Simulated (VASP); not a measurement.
# CuSe2O5: structure and properties in VASP

Aim: relax CuSe2O5 with PBEsol, compute its properties on that cell and hold them against experiment. The steps: relaxing cell and atoms (PBEsol), single point with fields (PBEsol), band structure (PBEsol), density of states (PBEsol), volume scan with PBEsol and fit for PBEsol. The start is a cell from a database of measured crystal structures.

Method: PBEsol, no spin polarisation; plane waves and PAW (Cu, Se, O), in VASP 6.6.1.

The experiments to compare with:

For CuSe2O5, monoclinic C2/c (crystals grown by chemical vapour transport with TeCl4), “Electronic structure and magnetic properties of the spin-1/2 Heisenberg system CuSe2O5” (2009, arxiv:0907.4874) gives, by powder X-ray diffraction: lattice constant a (a, monoclinic cell) 12.272 Å; lattice constant b (b, monoclinic cell) 4.856 Å; lattice constant c (c, monoclinic cell, along the chains) 7.975 Å.

This is a report of a sequence of runs, with most program output left out.

## (1) The starting structure

Before any relaxation, the start is as follows. It takes space group C2/c (No. 15, monoclinic). The conventional cell has a = 12.387 Å, b = 4.870 Å, c = 7.992 Å, α = 90.00°, β = 111.95°, γ = 90.00°. Nearest to Cu lie 4 O at 1.94 to 1.95 Å. Nearest to Se lie 3 O at 1.66 to 1.84 Å. Nearest to O lie 2 Se at 1.84 Å. Nearest to O lie 1 Se at 1.66 Å and 1 Cu at 1.94 Å. Nearest to O lie 1 Se at 1.67 Å and 1 Cu at 1.95 Å. Farther neighbours and most contacts between anions are not listed.

## (2) Relaxing cell and atoms (PBEsol)

The start need not lie at this functional's minimum. ISIF = 3 frees volume, shape and positions, and EDIFFG sets the threshold on forces and stress at which the search stops. PBEsol restores the gradient expansion of exchange and is tuned for the cells of solids.

File INCAR:

```
SYSTEM = CuSe2O5
PREC = Accurate
ENCUT = 520
EDIFF = 1E-06
NELM = 100
ISMEAR = 0
SIGMA = 0.05
LREAL = .FALSE.
ALGO = Normal
GGA = PS
NBANDS = 69
LASPH = .TRUE.
LORBIT = 11
LWAVE = .FALSE.
LCHARG = .FALSE.
KPAR = 8
IBRION = 2
NSW = 60
ISIF = 3
EDIFFG = -0.01
```

File POSCAR:

```
CuSe2O5
1.0
    6.1934500000     -2.4349500000      0.0000000000
    6.1934500000      2.4349500000      0.0000000000
   -2.9876642322      0.0000000000      7.4122284993
Cu Se O
2 4 10
Direct
    0.5000000000      0.5000000000      0.5000000000
    0.5000000000      0.5000000000      0.0000000000
    0.0754000000      0.2044000000      0.8298300000
    0.7956000000      0.9246000000      0.6701700000
    0.9246000000      0.7956000000      0.1701700000
    0.2044000000      0.0754000000      0.3298300000
    0.1180000000      0.8820000000      0.7500000000
    0.8820000000      0.1180000000      0.2500000000
    0.8503000000      0.4009000000      0.6593000000
    0.5991000000      0.1497000000      0.8407000000
    0.1497000000      0.5991000000      0.3407000000
    0.4009000000      0.8503000000      0.1593000000
    0.8537000000      0.3987000000      0.9874000000
    0.6013000000      0.1463000000      0.5126000000
    0.1463000000      0.6013000000      0.0126000000
    0.3987000000      0.8537000000      0.4874000000
```

File KPOINTS:

```
Automatic mesh
0
Gamma
5 5 3
0 0 0
```

The projector-augmented-wave data sets are Cu, Se and O (PBE family, release 64).

Command:

```sh
mpirun -np 8 vasp_std
```

Elapsed: 45 min, on 8 MPI ranks of AMD EPYC 7R43, shared host; peak memory 4.7 GiB; 6 h of CPU time.

This run has no spin polarisation, although Cu can carry a moment. This mesh shows a gap, but another run on the same cell finds none, so it misses the points where the bands meet. The PAW data sets were made with PBE, which is usual practice but a small mismatch for other functionals. The run keeps the 4 symmetry operations of its start, so it cannot find a distortion of lower symmetry.

The steps of the relaxation (22 of 57):

| step | energy less that of the first step (eV) | largest force (eV/Å) | pressure (GPa) | volume (Å³) |
| --- | --- | --- | --- | --- |
| 1 | 0.0000 | 1.0002 | 2.78 | 223.56 |
| 4 | -0.0998 | 0.4383 | -0.50 | 225.68 |
| 6 | -0.1415 | 0.1277 | -0.08 | 224.74 |
| 9 | -0.1540 | 0.2047 | 0.17 | 224.26 |
| 12 | -0.1704 | 0.0980 | 0.06 | 224.02 |
| 14 | -0.1757 | 0.1719 | -0.10 | 224.16 |
| 17 | -0.1860 | 0.2269 | -1.01 | 223.93 |
| 20 | -0.1984 | 0.0995 | -0.16 | 221.54 |
| 22 | -0.1994 | 0.0801 | -0.10 | 221.27 |
| 25 | -0.2017 | 0.0317 | 0.03 | 220.58 |
| 28 | -0.2029 | 0.0456 | 0.24 | 220.54 |
| 30 | -0.2030 | 0.0714 | 0.33 | 220.56 |
| 33 | -0.2042 | 0.0299 | 0.17 | 220.92 |
| 36 | -0.2046 | 0.0378 | 0.02 | 221.28 |
| 38 | -0.2052 | 0.0498 | -0.12 | 221.71 |
| 41 | -0.2057 | 0.0268 | 0.03 | 221.72 |
| 44 | -0.2057 | 0.0268 | 0.07 | 221.72 |
| 46 | -0.2058 | 0.0173 | 0.02 | 221.81 |
| 49 | -0.2058 | 0.0190 | -0.01 | 221.82 |
| 52 | -0.2059 | 0.0152 | -0.07 | 221.92 |
| 54 | -0.2060 | 0.0120 | -0.04 | 221.85 |
| 57 | -0.2060 | 0.0090 | -0.01 | 221.83 |

```csv
cell as run,before,after,change
a (Å),6.655,6.541,-1.7 %
b (Å),6.655,6.541,-1.7 %
c (Å),7.992,7.711,-3.5 %
α (°),110.36,109.62,-0.7 %
β (°),110.36,109.62,-0.7 %
γ (°),42.92,46.23,+7.7 %
volume (Å³/atom),13.97,13.86,-0.8 %
```

The atoms that moved most (Å, as changes of fractional coordinates times the final cell):

```csv
atom,dx,dy,dz,length
O12,0.049,0.005,-0.080,0.094
O9,0.049,-0.005,-0.080,0.094
O11,-0.049,0.005,0.080,0.094
O10,-0.049,-0.005,0.080,0.094
O8,0.000,-0.080,0.000,0.080
O7,0.000,0.080,0.000,0.080
O15,0.020,0.008,-0.071,0.074
O16,-0.020,0.008,0.071,0.074
```

Final coordinates:

```
Cu Se O
1.0
     6.01598   -2.56808    0.03603
     6.01598    2.56808    0.03603
    -2.85847    0.00000    7.16204
Cu Se O
2 4 10
Direct
  0.50000 0.50000 0.50000
  0.50000 0.50000 0.00000
  0.06930 0.21725 0.82974
  0.78275 0.93070 0.67026
  0.93070 0.78275 0.17026
  0.21725 0.06930 0.32974
  0.10235 0.89765 0.75000
  0.89765 0.10235 0.25000
  0.85261 0.40134 0.64809
  0.59866 0.14739 0.85191
  0.14739 0.59866 0.35191
  0.40134 0.85261 0.14809
  0.85590 0.39794 0.99735
  0.60206 0.14410 0.50265
  0.14410 0.60206 0.00265
  0.39794 0.85590 0.49735
```

Numbers from this step:

| Item | Value |
| --- | --- |
| electrons | 106 |
| bands | 69 |
| irreducible k-points | 24 |
| symmetry operations | 4 |
| free energy (TOTEN) | -87.5832 eV |
| energy at zero smearing | -87.5826 eV |
| Fermi energy | 3.006 eV |
| pressure | -0.006100 GPa |
| SCF cycles over all ionic steps | 363 |

It ends with a largest force of 0.009 eV/Å and a pressure of -0.01 GPa. The volume lies -0.8 % from that of the database's start, which holds the thermal and zero-point expansion of its experiment.

## (3) Single point with fields (PBEsol)

The relaxed cell gets a fresh self-consistent run, on a basis set for its own volume, to fix the density and to check the remaining stress.

Edit INCAR of step 2 so:

```diff
@@ -14,7 +14,5 @@
 LWAVE = .FALSE.
-LCHARG = .FALSE.
-KPAR = 8
-IBRION = 2
-NSW = 60
-ISIF = 3
-EDIFFG = -0.01
+LCHARG = .TRUE.
+ISIF = 2
+LELF = .TRUE.
+LVHAR = .TRUE.
```

File POSCAR:

```
CuSe2O5
1.0
    6.0159793348     -2.5680774694      0.0360257810
    6.0159793348      2.5680774694      0.0360257810
   -2.8584668062      0.0000000000      7.1620391717
Cu Se O
2 4 10
Direct
    0.5000000000      0.5000000000      0.5000000000
    0.5000000000      0.5000000000      0.0000000000
    0.0692998416      0.2172484542      0.8297379074
    0.7827515458      0.9307001584      0.6702620926
    0.9307001584      0.7827515458      0.1702620926
    0.2172484542      0.0692998416      0.3297379074
    0.1023452737      0.8976547263      0.7500000000
    0.8976547263      0.1023452737      0.2500000000
    0.8526095681      0.4013378200      0.6480874305
    0.5986621800      0.1473904319      0.8519125695
    0.1473904319      0.5986621800      0.3519125695
    0.4013378200      0.8526095681      0.1480874305
    0.8558951894      0.3979373681      0.9973505258
    0.6020626319      0.1441048106      0.5026494742
    0.1441048106      0.6020626319      0.0026494742
    0.3979373681      0.8558951894      0.4973505258
```

KPOINTS is that of step 2.

Command:

```sh
mpirun -np 8 vasp_std
```

It took 2.4 min on 8 MPI ranks; peak memory 1.5 GiB; 19 min of CPU time.

This step gave:

```
SCF cycles              : 17
bands                   : 72
free energy (TOTEN)     : -87.5867 eV
energy at zero smearing : -87.5862 eV
pressure                : 0.07065 GPa
```

Valence electrons inside each PAW sphere by angular momentum. Sphere charges, by row:

```
atom  s (e)  p (e)  d (e)  tot (e)
 Cu1  0.347  0.371  9.151    9.869
 Cu2  0.347  0.371  9.151    9.869
 Se3  1.516  1.954  0.342    3.812
 Se4  1.516  1.954  0.342    3.812
 Se5  1.516  1.954  0.342    3.812
 Se6  1.516  1.954  0.342    3.812
  O7  1.592  3.394      0    4.985
  O8  1.592  3.394      0    4.985
  O9   1.58  3.423      0    5.003
 O10   1.58  3.423      0    5.003
 O11   1.58  3.423      0    5.003
 O12   1.58  3.423      0    5.003
 O13   1.58   3.42      0    4.999
 O14   1.58   3.42      0    4.999
 O15   1.58   3.42      0    4.999
 O16   1.58   3.42      0    4.999
```

ELF in the bc plane of the conventional cell at fractional x = 0.127, with atoms of Se and O within 0.2 Å of it. It is the smooth field of the valence electrons, not physical close to the nuclei.

Ten even steps from '0' (0.01) to '9' (0.84), each cell a mean:
```
46877971000012
77888851000137
87875310000269
86762100000279
87875320000269
77888851000047
46877971001012
16977961135410
05999830489961
02687412798983
10122104986884
53100004898876
87300002567888
98410000125777
98410000125777
97300002577888
53100004898876
10122004985874
02687412798983
05999731489961
16977961135410
```
Columns run along b (5.1 Å), rows up along c (7.7 Å), edges of the conventional cell, whose origin can differ from the input's. Atoms in or near the plane, at fractional coordinates: Se at (0.07, 0.83), Se at (0.93, 0.33), O at (0.27, 0.65), O at (0.73, 0.15), O at (0.27, 0.00), O at (0.73, 0.50).

Valence density in the bc plane of the conventional cell at fractional x = 0.127, with atoms of Se and O within 0.2 Å of it. It is the smooth field of the valence electrons, not physical close to the nuclei.

Ten even steps from '_' (0.0 e/Å³) to '@' (7.2 e/Å³), each cell a mean:
```
____::**##::________________
__....::::..________________
____....____________________
__________________________..
____....____________________
__....::::..________________
____::**##--________________
____::%%%%--________________
____..----..______......____
________________..==##==..__
________________..**@@++..__
__________________--++--..__
____________________......__
______________________..____
______________________..____
____________________......__
________________..--++--..__
________________..##@@++..__
________________..==##==____
____..----..______......____
____--%%%%--________________
```
Columns run along b (5.1 Å), rows up along c (7.7 Å), edges of the conventional cell, whose origin can differ from the input's. Atoms in or near the plane, at fractional coordinates: Se at (0.07, 0.83), Se at (0.93, 0.33), O at (0.27, 0.65), O at (0.73, 0.15), O at (0.27, 0.00), O at (0.73, 0.50).

Electrostatic potential energy in the bc plane of the conventional cell at fractional x = 0.127, with atoms of Se and O within 0.2 Å of it. With pseudopotentials it is smooth inside the atoms' cores, unlike the true potential.

Ten even steps from '_' (-51 eV) to '@' (5 eV), each cell a mean:
```
%%%%++____++@@@@@@@@@@@@@@%%
==--==++**%%@@@@@@@@@@@@%%##
______++%%@@@@@@@@@@@@@@%%--
..--__==%%@@@@@@@@@@@@@@##..
______++%%@@@@@@@@@@@@@@%%::
--::==++**%%@@@@@@@@@@@@%%##
%%%%++____++@@@@@@@@@@@@@@%%
@@@@++____==@@@@@@@@@@@@@@@@
@@@@%%====##@@@@@@%%##%%@@@@
@@@@@@@@@@@@@@@@%%::__--@@@@
@@@@@@@@@@@@@@@@##____..##@@
##%%@@@@@@@@@@@@@@==..==****
--##@@@@@@@@@@@@@@%%##==..__
__++%%@@@@@@@@@@@@@@##..__::
__++%%@@@@@@@@@@@@@@##....::
::##@@@@@@@@@@@@@@%%##==____
##%%@@@@@@@@@@@@%%==..==****
@@@@@@@@@@@@@@@@##____..%%%%
@@@@@@@@@@@@@@@@%%::__==@@@@
@@@@%%====%%@@@@@@%%##%%@@@@
@@@@++____==@@@@@@@@@@@@@@@@
```
Columns run along b (5.1 Å; values clipped at the 3rd and 97th percentile), rows up along c (7.7 Å), edges of the conventional cell, whose origin can differ from the input's. Atoms in or near the plane, at fractional coordinates: Se at (0.07, 0.83), Se at (0.93, 0.33), O at (0.27, 0.65), O at (0.73, 0.15), O at (0.27, 0.00), O at (0.73, 0.50).

In this run the pressure is 0.07 GPa, small enough to go on.

## (4) Band structure (PBEsol)

The mesh alone shows little of the dispersion and can miss band extrema, so KPOINTS_OPT adds a path through the symmetry points after the self-consistent cycle.

File INCAR:

```
SYSTEM = CuSe2O5
PREC = Accurate
ENCUT = 520
EDIFF = 1E-06
NELM = 100
ISMEAR = 0
SIGMA = 0.05
LREAL = .FALSE.
ALGO = Normal
GGA = PS
NBANDS = 89
LASPH = .TRUE.
LORBIT = 11
LWAVE = .FALSE.
LCHARG = .FALSE.
KPAR = 8
```

POSCAR is that of step 3.

KPOINTS is that of step 3.

File KPOINTS_OPT:

```
Line mode
12
Line-mode
Reciprocal
  0.00000000   0.00000000   0.00000000 GAMMA
  0.50000000   0.50000000   1.00000000 Y

  0.50000000   0.50000000   1.00000000 Y
 -0.77214927  -0.77214927   2.32936548 F

 -0.77214927  -0.77214927   2.32936548 F
  0.50000000   0.50000000   0.50000000 L

  0.50000000   0.50000000   0.50000000 L
  0.33250427   0.66749573   0.50000000 I

 -0.33250427   0.33250427  -0.50000000 I1
  0.00000000   0.00000000  -0.50000000 Z

  0.00000000   0.00000000  -0.50000000 Z
  1.77214927   1.77214927  -1.32936548 F1

  0.50000000   0.50000000   1.00000000 Y
  0.49041079   0.50958921   1.00000000 X1

 -0.49041079   0.49041079   0.00000000 X
  0.00000000   0.00000000   0.00000000 GAMMA

  0.00000000   0.00000000   0.00000000 GAMMA
  0.00000000   0.50000000   0.50000000 N

  0.00000000   0.50000000   0.00000000 M
  0.00000000   0.00000000   0.00000000 GAMMA
```

Command:

```sh
mpirun -np 8 vasp_std
```

Wall time 9 min (8 MPI ranks); peak memory 5.9 GiB.

The k-mesh is coarse for a metal. Spin-orbit coupling is off here; it would split degenerate levels. The path was typed for another setting of this lattice: F, F1, I, I1, L, N, X, X1 and Y lie outside the first zone, so these labels don't mark the standard points and true extrema may be missed. Oxides and halides of Cu are often magnetic insulators, and a metal at this level, without U or exact exchange, may be an artefact.

Numbers from this step:

| Item | Value |
| --- | --- |
| bands | 89 |
| pressure | 0.07170 GPa |
| metallic | yes |

The electronic bands at the labelled points (eV, zero at the Fermi level; # counts the bands kept):

```
          point    #36    #37    #38    #39    #40   #41   #42   #43
              Γ  -1.45  -1.25  -1.13  -0.33   0.08  2.11  3.09  3.53
0.45 of the way  -1.39  -1.33  -1.24  -0.10   0.15  2.29  2.74  3.33
              Y  -1.29  -1.22  -1.07  -0.25   0.50  2.19  2.40  3.59
0.45 of the way  -1.41  -1.36  -1.20  -0.16   0.08  2.61  2.63  3.28
              F  -1.39  -1.37  -1.15  -0.20   0.25  2.38  2.62  3.26
0.45 of the way  -1.41  -1.29  -1.28  -0.07   0.08  2.30  2.79  3.39
              L  -1.39  -1.32  -1.32   0.12   0.12  2.34  2.34  3.48
0.55 of the way  -1.37  -1.30  -1.30   0.09   0.09  2.35  2.35  3.69
              I  -1.43  -1.24  -1.24   0.04   0.04  2.39  2.39  3.88
     jump to I1  -1.43  -1.24  -1.24   0.04   0.04  2.39  2.39  3.88
0.45 of the way  -1.47  -1.23  -1.23  -0.08  -0.08  2.50  2.50  3.86
              Z  -1.42  -1.27  -1.27  -0.05  -0.05  2.64  2.64  3.42
0.45 of the way  -1.43  -1.26  -1.13  -0.25   0.16  2.14  2.85  3.50
             F1  -1.39  -1.37  -1.15  -0.20   0.25  2.38  2.62  3.26
      jump to Y  -1.29  -1.22  -1.07  -0.25   0.50  2.19  2.40  3.59
0.45 of the way  -1.29  -1.22  -1.07  -0.25   0.50  2.19  2.40  3.59
             X1  -1.29  -1.22  -1.07  -0.25   0.50  2.19  2.40  3.59
      jump to X  -1.29  -1.22  -1.07  -0.25   0.50  2.19  2.40  3.59
0.45 of the way  -1.44  -1.39  -1.02  -0.42   0.45  2.05  2.70  3.47
              Γ  -1.45  -1.25  -1.13  -0.33   0.08  2.11  3.09  3.53
0.45 of the way  -1.31  -1.28  -1.24  -0.33   0.22  2.29  2.70  3.39
              N  -1.40  -1.21  -1.17  -0.15   0.07  2.30  2.65  3.88
      jump to M  -1.44  -1.35  -1.03  -0.41   0.43  2.10  2.63  3.56
0.55 of the way  -1.34  -1.25  -1.22  -0.38   0.26  2.08  2.91  3.45
              Γ  -1.45  -1.25  -1.13  -0.33   0.08  2.11  3.09  3.53
```

Of the projections kept (Cu, Se, O), the largest for each band there; the rest of the weight can lie on other orbitals:

```
point      #36      #37      #38      #39      #40      #41      #42      #43
    Γ  Cu 0.78  Cu 0.67  Cu 0.63  Cu 0.64  Cu 0.57  Se 0.67  Se 0.56  Se 0.53
    Y  Cu 0.73  Cu 0.63  Cu 0.59  Cu 0.64  Cu 0.52  Se 0.60  Se 0.58  Se 0.52
    F  Cu 0.76  Cu 0.76  Cu 0.61  Cu 0.62  Cu 0.55  Se 0.60  Se 0.56  Se 0.54
    L  Cu 0.69  Cu 0.67  Cu 0.67  Cu 0.57  Cu 0.57  Se 0.60  Se 0.60  Se 0.45
    I  Cu 0.77  Cu 0.68  Cu 0.68  Cu 0.57  Cu 0.57  Se 0.60  Se 0.60  Se 0.50
   I1  Cu 0.77  Cu 0.68  Cu 0.68  Cu 0.57  Cu 0.57  Se 0.60  Se 0.60  Se 0.50
```

There is no gap at this level.

## (5) Density of states (PBEsol)

A density of states needs more k-points than a total energy; ISMEAR = -5 takes tetrahedra, and LORBIT projects the states on the PAW spheres. The mesh is finer than in the run before.

Edit INCAR of step 4 so:

```diff
@@ -5,3 +5,3 @@
 NELM = 100
-ISMEAR = 0
+ISMEAR = -5
 SIGMA = 0.05
@@ -16 +16,2 @@
 KPAR = 8
+NEDOS = 2001
```

POSCAR is that of step 4.

File KPOINTS:

```
Automatic mesh
0
Gamma
7 7 5
0 0 0
```

Command:

```sh
mpirun -np 8 vasp_std
```

Run time: 5.1 min. Hardware: 8 MPI ranks; peak memory 8.8 GiB.

With tetrahedra the forces and stress of a metal are not exact derivatives of the energy.

Numbers from this step:

```
irreducible k-points   : 72
free energy (TOTEN)    : -87.5750 eV
Fermi energy           : 3.020 eV
pressure               : 0.08201 GPa
DOS at the Fermi level : 0.8865 states/eV/cell
```

The density of states has structure finer than the step of the table below, so its rows give means over 0.5 eV, whole bins alone (the curve runs from -12.0 to 4.24 eV). Peaks (eV: height): total -7.09: 19.4, -3.26: 23.1, -1.79: 19.6, -1.47: 32.2; O p -7.09: 8.39, -3.26: 12.1, -2.77: 10.3, -2.53: 10.0; Cu d -3.26: 3.84, -1.79: 14.0, -1.47: 22.3, -0.33: 3.73; Se p -7.99: 2.90, -7.09: 3.83, -6.93: 2.92, 2.20: 3.34; O s -11.73: 1.67, -11.41: 1.59, -7.09: 0.725, 2.20: 0.547.

States under -12.0 eV and over 4.2 eV are left out. Table of density of states by energy, zero at the Fermi level; means over each step; 7 of 8 lines; values in states/eV/cell:

| energy (eV) | total | O p | Cu d | Se p | O s | Se s | Cu p |
| --- | --- | --- | --- | --- | --- | --- | --- |
| -11.5 | 4.34 | 0.595 | 0.0282 | 0.0587 | 1.07 | 1.72 | 0.0418 |
| -11.0 | 1.20 | 0.149 | 0.00207 | 0.0155 | 0.321 | 0.493 | 0.0205 |
| -10.5 | 0 | 0 | 0 | 0 | 0 | 0 | 0 |
| -10.0 | 0 | 0 | 0 | 0 | 0 | 0 | 0 |
| -9.5 | 0 | 0 | 0 | 0 | 0 | 0 | 0 |
| -9.0 | 0 | 0 | 0 | 0 | 0 | 0 | 0 |
| -8.5 | 0 | 0 | 0 | 0 | 0 | 0 | 0 |
| -8.0 | 8.61 | 3.73 | 0.298 | 2.05 | 0.227 | 0.0833 | 0.0741 |
| -7.5 | 5.44 | 2.26 | 0.150 | 1.22 | 0.154 | 0.0493 | 0.0657 |
| -7.0 | 12.9 | 5.56 | 0.852 | 2.54 | 0.463 | 0.0394 | 0.232 |
| -6.5 | 4.96 | 1.99 | 0.104 | 1.00 | 0.197 | 0.0247 | 0.0675 |
| -6.0 | 3.02 | 1.12 | 0.0746 | 0.608 | 0.0807 | 0.0574 | 0.00991 |
| -5.5 | 8.17 | 3.38 | 0.255 | 1.32 | 0.198 | 0.126 | 0.0524 |
| -5.0 | 7.59 | 3.35 | 0.336 | 1.12 | 0.117 | 0.107 | 0.0612 |
| -4.5 | 5.92 | 2.91 | 0.614 | 0.301 | 0.0801 | 0.0496 | 0.0443 |
| -4.0 | 13.0 | 6.39 | 1.97 | 0.382 | 0.125 | 0.169 | 0.136 |
| -3.5 | 14.7 | 7.17 | 2.57 | 0.664 | 0.131 | 0.251 | 0.145 |
| -3.0 | 17.9 | 9.52 | 3.12 | 0.476 | 0.119 | 0.173 | 0.108 |
| -2.5 | 13.5 | 7.96 | 1.60 | 0.382 | 0.0485 | 0.160 | 0.108 |
| -2.0 | 11.5 | 3.14 | 6.21 | 0.395 | 0.0573 | 0.169 | 0.0686 |
| -1.5 | 20.7 | 4.39 | 13.8 | 0.197 | 0.0500 | 0.0700 | 0.0165 |
| -1.0 | 3.82 | 1.20 | 2.18 | 0.0125 | 0.00241 | 0.00669 | 0.00197 |
| -0.5 | 2.21 | 0.510 | 1.25 | 0.109 | 0.0583 | 0.00540 | 0.00277 |
| 0.0 | 4.08 | 1.11 | 2.07 | 0.250 | 0.0867 | 0.0241 | 0.00924 |
| 0.5 | 1.70 | 0.539 | 0.806 | 0.106 | 0.0253 | 0.0127 | 0.00184 |
| 1.0 | 0 | 0 | 0 | 0 | 0 | 0 | 0 |
| 1.5 | 0 | 0 | 0 | 0 | 0 | 0 | 0 |
| 2.0 | 2.62 | 0.404 | 0.0399 | 1.01 | 0.175 | 0.00914 | 0.0222 |
| 2.5 | 4.45 | 0.847 | 0.0468 | 1.62 | 0.280 | 0.0354 | 0.0475 |
| 3.0 | 0.951 | 0.199 | 0.0111 | 0.335 | 0.0526 | 0.00909 | 0.00642 |
| 3.5 | 5.03 | 1.06 | 0.0379 | 1.07 | 0.299 | 0.239 | 0.0617 |

The finer mesh and the other smearing move the Fermi level by +0.01 eV from the 5×5×3 run, a small shift, which tests the Fermi level alone. Of the states within 0.3 eV of the Fermi level, the largest shares in the PAW spheres are Cu d 51 %, O p 27 % and Se p 6 %. The rest lies in smaller channels or between the spheres.

[end of part 1 of 2]

[Lines on the potential files, build, host, timing and source positions are cut from VASP's logs without a mark.]

[Logs are printed without paths, hosts, clocks, repeated set-up lines and the standing remarks that a program may print on its own settings, such as how far it seeks lower states.]

[Hosts, paths, dates, database ids (printed as entryN), source tags and the programs' standing remarks are cut or masked in the printed files.]

[A measured line is paired with the nearest computed mode of its activity, which favours agreement.]

[In band tables of VASP the shares of atoms and orbitals are scaled to a sum of 1 inside the atoms' spheres.]
